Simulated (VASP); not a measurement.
# YSb (Fm-3m) in VASP: notebook

Runs on YSb. Level: PBEsol. Tasks: single point.

Everything below comes from runs of VASP 6.6.1. Logs are shortened: lines on timing, memory, paths and dates and some standing lists are left out, and cuts for length are marked.

### Step 1. The structure

Symmetry: Fm-3m, No. 225, cubic system. Conventional cell: a = 5.862 Å, b = 5.862 Å, c = 5.862 Å, α = 90.00°, β = 90.00°, γ = 90.00°. Y (site symmetry m-3m) is surrounded by 6 Sb at 2.93 Å. Around Sb (site symmetry m-3m) lie 6 Y at 2.93 Å.

### Step 2. Single point, PBEsol

INCAR

```
SYSTEM = YSb
PREC = Accurate
ENCUT = 520
EDIFF = 1E-6
ISMEAR = 0
SIGMA = 0.1
LREAL = .FALSE.
LASPH = .TRUE.
NELM = 100
ALGO = Normal
ISIF = 2
LWAVE = .FALSE.
LCHARG = .FALSE.
GGA = PS
NBANDS = 15
```

KPOINTS

```
Automatic mesh
0
G
  12 12 12
  0 0 0
```

POSCAR

```
YSb
1.0
    0.0000000000      2.9309245065      2.9309245065
    2.9309245065      0.0000000000      2.9309245065
    2.9309245065      2.9309245065      0.0000000000
Y Sb
1 1
Direct
    0.5000000000      0.5000000000      0.5000000000
    0.0000000000      0.0000000000      0.0000000000
```

Potentials or basis: VASP PAW PBE potentials, release 64 (Y_sv, Sb).

On the command line:

```console
$ cat potpaw_PBE.64/Y_sv/POTCAR potpaw_PBE.64/Sb/POTCAR > POTCAR
$ mpirun -np 1 vasp_std > vasp.out
```

OUTCAR:

```text
SYSTEM = YSb
   PREC = Accurate
   ENCUT = 520
   EDIFF = 1E-6
   ISMEAR = 0
   LREAL = .FALSE.
   LASPH = .TRUE.
   NELM = 100
   ISIF = 2
   GGA = PS

 ion  position               nearest neighbor table
   1  0.500  0.500  0.500-   2 2.93   2 2.93   2 2.93   2 2.93   2 2.93   2 2.93
   2  0.000  0.000  0.000-   1 2.93   1 2.93   1 2.93   1 2.93   1 2.93   1 2.93

  LATTYP: Found a face centered cubic cell.
 ALAT       =     5.8618490130

  Lattice vectors:

 A1 = (   0.0000000000,   2.9309245065,   2.9309245065)
 A2 = (   2.9309245065,   0.0000000000,   2.9309245065)
 A3 = (   2.9309245065,   2.9309245065,   0.0000000000)

Analysis of symmetry for initial positions (statically):
=====================================================================
 Subroutine PRICEL returns:
 Original cell was already a primitive cell.

 Routine SETGRP: Setting up the symmetry group for a
 face centered cubic supercell.

 Subroutine GETGRP returns: Found 48 space group operations
 (whereof 48 operations were pure point group operations)
 out of a pool of 48 trial point group operations.

The static configuration has the point symmetry O_h .

Analysis of symmetry for dynamics (positions and initial velocities):
=====================================================================
 Subroutine PRICEL returns:
 Original cell was already a primitive cell.

 Routine SETGRP: Setting up the symmetry group for a
 face centered cubic supercell.

 Subroutine GETGRP returns: Found 48 space group operations
 (whereof 48 operations were pure point group operations)
 out of a pool of 48 trial point group operations.

The dynamic configuration has the point symmetry O_h .

 Subroutine INISYM returns: Found 48 space group operations
 (whereof 48 operations are pure point group operations),
 and found     1 'primitive' translations

----------------------------------------------------------------------------------------

                                     Primitive cell

  volume of cell :      50.3551

  direct lattice vectors                    reciprocal lattice vectors
     0.000000000  2.930924506  2.930924506    -0.170594636  0.170594636  0.170594636
     2.930924506  0.000000000  2.930924506     0.170594636 -0.170594636  0.170594636
     2.930924506  2.930924506  0.000000000     0.170594636  0.170594636 -0.170594636

  length of vectors
     4.144953187  4.144953187  4.144953187     0.295478577  0.295478577  0.295478577

  position of ions in fractional coordinates (direct lattice)
     0.500000000  0.500000000  0.500000000
     0.000000000  0.000000000  0.000000000

  ion indices of the primitive-cell ions
   primitive index   ion index
                 1           1
                 2           2

----------------------------------------------------------------------------------------

 KPOINTS: Automatic mesh

Automatic generation of k-mesh.
 Grid dimensions read from file:
 generate k-points for:   12   12   12

 Generating k-lattice:

  Cartesian coordinates                     Fractional coordinates (reciprocal lattice)
    -0.014216220  0.014216220  0.014216220     0.083333333  0.000000000  0.000000000
     0.014216220 -0.014216220  0.014216220     0.000000000  0.083333333  0.000000000
     0.014216220  0.014216220 -0.014216220     0.000000000  0.000000000  0.083333333

  Length of vectors
     0.024623215  0.024623215  0.024623215

  Shift w.r.t. Gamma in fractional coordinates (k-lattice)
     0.000000000  0.000000000  0.000000000

 Subroutine IBZKPT returns following result:
 ===========================================

 Found     72 irreducible k-points:

 Following reciprocal coordinates:
            Coordinates               Weight
  0.000000  0.000000  0.000000      1.000000
  0.083333  0.000000  0.000000      8.000000
  0.166667  0.000000  0.000000      8.000000
  0.250000  0.000000  0.000000      8.000000
  0.333333  0.000000  0.000000      8.000000
  0.416667  0.000000  0.000000      8.000000
[... 16 lines left out ...]
  0.500000  0.166667  0.000000     24.000000
 -0.416667  0.166667  0.000000     24.000000
 [... further k-points ...]
   k-points           NKPTS =     72   k-points in BZ     NKDIM =     72   number of bands    NBANDS=     15
   number of dos      NEDOS =    301   number of ions     NIONS =      2
   total plane-waves  NPLWV =  32768
   dimension x,y,z NGX =    32 NGY =   32 NGZ =   32
   dimension x,y,z NGXF=    64 NGYF=   64 NGZF=   64
   ions per type =               1   1
   NGX,Y,Z   is equivalent  to a cutoff of  12.83, 12.83, 12.83 a.u.
   NGXF,Y,Z  is equivalent  to a cutoff of  25.67, 25.67, 25.67 a.u.
 SYSTEM =  YSb
   PREC   = accura    normal or accurate (medium, high low for compatibility)
   ISTART =      0    job   : 0-new  1-cont  2-samecut
   ICHARG =      2    charge: 1-file 2-atom 10-const
   ISPIN  =      1    spin polarized calculation?
   LNONCOLLINEAR =      F non collinear calculations
   LSORBIT =      F    spin-orbit coupling
   LASPH  =      T    aspherical Exc in radial PAW
   ENCUT  =  520.0 eV  38.22 Ry    6.18 a.u.   7.71  7.71  7.71*2*pi/ulx,y,z
   NELM   =    100;   NELMIN=  2; NELMDL= -5     # of ELM steps
   EDIFF  = 0.1E-05   stopping-criterion for ELM
   LREAL  =      F    real-space projection
   EDIFFG = 0.1E-04   stopping-criterion for IOM
   NSW    =      0    number of steps for IOM
   IBRION =     -1    ionic relax: 0-MD 1-quasi-New 2-CG
   NFREE  =      0    steps in history (QN), initial steepest desc. (CG)
   ISIF   =      2    stress and relaxation
   ISYM   =      2    0-nonsym 1-usesym 2-fastsym
   POTIM  = 0.5000    time-step for ionic-motion
   TEBEG  =    0.0;   TEEND  =   0.0 temperature during run
   PSTRESS=    0.0 pullay stress
   NELECT =      16.0000    total number of electrons
   NUPDOWN=      -1.0000    fix difference up-down
   EMIN   =  10.00;   EMAX   =-10.00  energy-range for DOS
   EFERMI =   0.00;   METHOD = LEGACY
   ISMEAR =     0;   SIGMA  =   0.10  broadening in eV -4-tet -1-fermi 0-gaus
   EFERMI_NEDOS =   21; number of points for ismear=-14 and -15
   IALGO  =     38    algorithm
   IMIX   =      4    mixing-type and parameters
     AMIX     =   0.40;   BMIX     =  1.00
     AMIX_MAG =   1.60;   BMIX_MAG =  1.00
  volume/ion in A,a.u.               =      25.18       169.91
  Fermi-wavevector in a.u.,A,eV,Ry     =   1.117121  2.111052 16.979516  1.247959
  Thomas-Fermi vector in A             =   2.253741
   LORBIT       =      0    0 simple, 1 ext, 2 COOP (PROOUT), +10 PAW based schemes
   GGA     = PS    functional components
   LHFCALC =     F    Hartree Fock is set to
   AEXX    =    0.0000 exact exchange contribution
   IVDW    =     0    specifies the selected vdW correction
   LEPSILON=     F    determine dielectric tensor
   LRPA    =     F    only Hartree local field effects (RPA)
 non-spin polarized calculation
 Gauss-broadening in eV      SIGMA  =   0.10
  energy-cutoff  :      520.00
  volume of cell :       50.36
 maximum number of plane-waves:      1380
   NGX = 15   NGY = 15   NGZ = 15

 number of electron      16.0000000 magnetization

 Free energy of the ion-electron system (eV)
  ---------------------------------------------------
  ext. energy  EPLUGINS =         0.00000000
  ---------------------------------------------------
  free energy    TOTEN  =       -13.56919468 eV

  energy without entropy =      -13.56731741  energy(sigma->0) =      -13.56825605

 E-fermi :   6.2809     XC(G=0): -10.5024

 val. band max:        6.2455830326   @ k =   0.5000   0.4167   0.0000
 cond. band min:       6.3457659670   @ k =   0.4167   0.3333   0.0000
 fundamental gap:      0.1001829344
 Fermi energy:         6.2809299502

 k-point     1 :       0.0000    0.0000    0.0000
  band No.  band energies     occupation
      1     -35.8310      2.00000
      2     -15.8796      2.00000
      3     -15.8796      2.00000
      4     -15.8796      2.00000
      5      -4.1449      2.00000
      6       7.3849      0.00000
      7       7.3849      0.00000
      8       7.3849      0.00000
      9       7.4459      0.00000
     10       7.4459      0.00000
     11       7.4459      0.00000
     12       8.2639      0.00000
     13       8.2639      0.00000
     14      11.7517      0.00000
     15      12.8385      0.00000

 k-point     2 :       0.0833    0.0000    0.0000
  band No.  band energies     occupation
      1     -35.8301      2.00000
      2     -15.8949      2.00000
      3     -15.8800      2.00000
      4     -15.8800      2.00000
      5      -4.0475      2.00000
      6       6.3626      0.24795
      7       6.6752      0.00000
      8       6.6752      0.00000
      9       7.6023      0.00000
     10       7.6023      0.00000
     11       7.9981      0.00000
     12       9.0468      0.00000
     13       9.0468      0.00000
     14      12.2427      0.00000
     15      13.1279      0.00000

 k-point     3 :       0.1667    0.0000    0.0000
  band No.  band energies     occupation
      1     -35.8278      2.00000
      2     -15.9361      2.00000
      3     -15.8809      2.00000
      4     -15.8809      2.00000
      5      -3.7659      2.00000
      6       5.1016      2.00000
      7       5.8549      2.00000
      8       5.8549      2.00000
      9       7.8774      0.00000
     10       7.8774      0.00000
     11       8.2263      0.00000
     12      10.2645      0.00000
     13      10.2645      0.00000
     14      13.2491      0.00000
     15      13.8456      0.00000

 k-point     4 :       0.2500    0.0000    0.0000
  band No.  band energies     occupation
      1     -35.8246      2.00000
      2     -15.9914      2.00000
      3     -15.8821      2.00000
      4     -15.8821      2.00000
      5      -3.3331      2.00000
      6       3.8573      2.00000
      7       5.1828      2.00000
      8       5.1828      2.00000
      9       8.3089      0.00000
     10       8.3089      0.00000
     11       8.4137      0.00000
     12      11.5593      0.00000
     13      11.5593      0.00000
     14      13.2749      0.00000
     15      14.9263      0.00000
[... 307 lines left out ...]
 k-point    22 :       0.4167    0.1667    0.0000
  band No.  band energies     occupation
      1     -35.8185      2.00000
      2     -16.0467      2.00000
      3     -15.9080      2.00000
      4     -15.9053      2.00000
      5      -2.6076      2.00000
      6       2.6116      2.00000
      7       4.3178      2.00000
      8       4.8773      2.00000
      9       7.7911      0.00000
     10       9.6007      0.00000
     11       9.9336      0.00000
     12      11.4500      0.00000
     13      11.6987      0.00000
     14      13.6837      0.00000
     15      14.5087      0.00000

 k-point    23 :       0.5000    0.1667    0.0000
  band No.  band energies     occupation
      1     -35.8168      2.00000
      2     -16.0710      2.00000
      3     -15.9171      2.00000
      4     -15.9006      2.00000
      5      -2.2854      2.00000
      6       2.1469      2.00000
      7       4.0898      2.00000
      8       4.5701      2.00000
      9       8.3948      0.00000
     10       9.7856      0.00000
     11      10.0055      0.00000
     12      11.2634      0.00000
     13      11.9738      0.00000
     14      13.1156      0.00000
     15      15.2179      0.00000

 k-point    24 :      -0.4167    0.1667    0.0000
  band No.  band energies     occupation
      1     -35.8167      2.00000
      2     -16.0735      2.00000
      3     -15.9256      2.00000
      4     -15.8932      2.00000
      5      -2.2069      2.00000
      6       2.0316      2.00000
      7       4.0784      2.00000
      8       4.4220      2.00000
      9       9.1014      0.00000
     10       9.4569      0.00000
     11       9.6449      0.00000
     12      11.4600      0.00000
     13      12.1495      0.00000
     14      12.8163      0.00000
     15      15.2768      0.00000

 [... further k-points ...]
[... 5 lines left out ...]
  --------------------------------------------------------------------------------------
  -------------------------------------------------------------------------------------
  Total        3.4002510      3.4002510      3.4002510      0.0000000      0.0000000     -0.0000000
  in kB      108.1876445    108.1876445    108.1876445      0.0000000      0.0000000     -0.0000000
  external PRESSURE =     108.1876445 kB  Pullay stress =       0.0000000 kB

 VOLUME and BASIS-vectors are now :
 -----------------------------------------------------------------------------
  energy-cutoff  :      520.00
  volume of cell :       50.36
      direct lattice vectors                 reciprocal lattice vectors
     0.000000000  2.930924506  2.930924506    -0.170594636  0.170594636  0.170594636
     2.930924506  0.000000000  2.930924506     0.170594636 -0.170594636  0.170594636
     2.930924506  2.930924506  0.000000000     0.170594636  0.170594636 -0.170594636

 POSITION                                       TOTAL-FORCE (eV/Angst)
 -----------------------------------------------------------------------------------
      2.93092      2.93092      2.93092        -0.000000     -0.000000      0.000000
      0.00000      0.00000      0.00000         0.000000      0.000000     -0.000000
 -----------------------------------------------------------------------------------
    total drift:                               -0.000000     -0.000000      0.000000

  FREE ENERGIE OF THE ION-ELECTRON SYSTEM (eV)
  ---------------------------------------------------
  free  energy   TOTEN  =       -13.5691946794 eV

  energy  without entropy=      -13.5673174131  energy(sigma->0) =      -13.56825605
```

Wall time 20 s (1 thread of Intel Xeon 6975P-C (Granite Rapids), shared host); peak memory 0.23 GiB.

What came out:

| Property | Result |
| --- | --- |
| Free energy | -13.5692 eV |
| Pressure | 10.8 GPa |
| Band gap on the k mesh | none (metal or under the smearing width) |

Levels at points of the mesh, in eV from the Fermi level:
| k point | band 4 | band 5 | band 6 | band 7 | band 8 | band 9 | band 10 | band 11 | band 12 | band 13 |
| --- | --- | --- | --- | --- | --- | --- | --- | --- | --- | --- |
| (0.00, 0.00, 0.00) | -22.16 | -10.43 | 1.10 | 1.10 | 1.10 | 1.16 | 1.16 | 1.16 | 1.98 | 1.98 |
| (0.50, 0.00, 0.00) | -22.17 | -8.39 | -4.68 | -1.99 | -1.99 | 3.35 | 3.35 | 3.76 | 3.76 | 6.82 |
| (0.50, 0.50, 0.00) | -22.23 | -9.00 | -3.01 | -0.78 | -0.52 | -0.52 | 3.03 | 3.80 | 4.22 | 4.22 |

Caveat: the PAW data sets were made with another functional, which shifts forces and pressure a little.

(Part 1 of 2 ends here.)
